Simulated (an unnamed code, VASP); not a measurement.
**YIn in VASP and in the unnamed code**

Contents of INCAR:

```
PREC = Accurate ; ENCUT = 520
EDIFF = 1E-7 ; ISMEAR = 0
SIGMA = 0.15 ; LREAL = F
LASPH = T ; NELM = 60
ALGO = Fast ; ISIF = 2
LWAVE = F ; LCHARG = F
GGA = PS ; NBANDS = 19
```

Contents of KPOINTS:

```
Automatic mesh
0
Gamma
  14 14 14
```

Contents of POSCAR:

```
YIn
1.0
    3.3582969843      0.0000000000      0.0000000000
    0.0000000000      3.3582969843      0.0000000000
    0.0000000000      0.0000000000      4.7546768703
Y In
1 1
Direct
    0.5000000000      0.5000000000      0.5000000000
    0.0000000000      0.0000000000      0.0000000000
```

Input for the unnamed code:

```yaml
crystal:
  lattice:
    - [3.3582969843, 0.0, 0.0]
    - [0.0, 3.3582969843, 0.0]
    - [0.0, 0.0, 4.7546768703]
  atoms:
    - { symbol: "Y", position: [0.5, 0.5, 0.5] }
    - { symbol: In, position: [0.0, 0.0, 0.0] }
basis:
  ecutwfc: 420
kpoints:
  mp_grid: { grid: [14, 14, 14] }
hamiltonian:
  xc: pbesol
scf:
  occupations: { method: gaussian, width: 0.15 }
output:
  forces: true
  stress: true
  eigenvalues: true
  write_density: true
  write_potential: true
  elf: true
  volumetric_format: npy
```

Alike in both runs: task single point; functional PBEsol; k mesh 14 × 14 × 14; occupations gaussian, width 0.15 eV; no spin polarisation.

```csv
,VASP,unnamed code
version,VASP 6.6.1,unnamed code
potentials or method,"VASP PAW PBE potentials, release 64 (Y_sv, In_d), cutoff 520 eV","scalar-relativistic, plane waves, PAW"
valence electrons in the cell,24,24
```

|  | VASP | unnamed code | unnamed code less VASP |
| --- | --- | --- | --- |
| gap on the k mesh at the Fermi level (eV) | none | none | - |
| pressure (GPa) | -3.6 | -3.5 | +0.05 |
| traceless stress, the component that is largest in VASP (GPa) | -3.09 | -3.09 | -0.004 |

VASP's potentials were made for PBE, not for PBEsol. A gap of «none» marks a metal or a gap that the smearing closes. The functional is the same, so the differences come from potentials, cutoffs and numerics.

Time and hardware:

|  | VASP | unnamed code |
| --- | --- | --- |
| wall time | not given | 8.1 s |
| run on | 1 core | 1 thread |
| processor | Intel Xeon 6975P-C | Intel Xeon 6975P-C (Granite Rapids) |
| launch command | `mpirun -np 1 vasp_std > vasp.out` | `dft run input.yaml --threads 1 --pin off --max-ram 2048MiB --backend cpu --events-out ev --progress --plain --runs-dir out` |

Each run was timed once on a shared host, so it is rough. A run may also have computed things that aren't shown. The unnamed code was a development build.
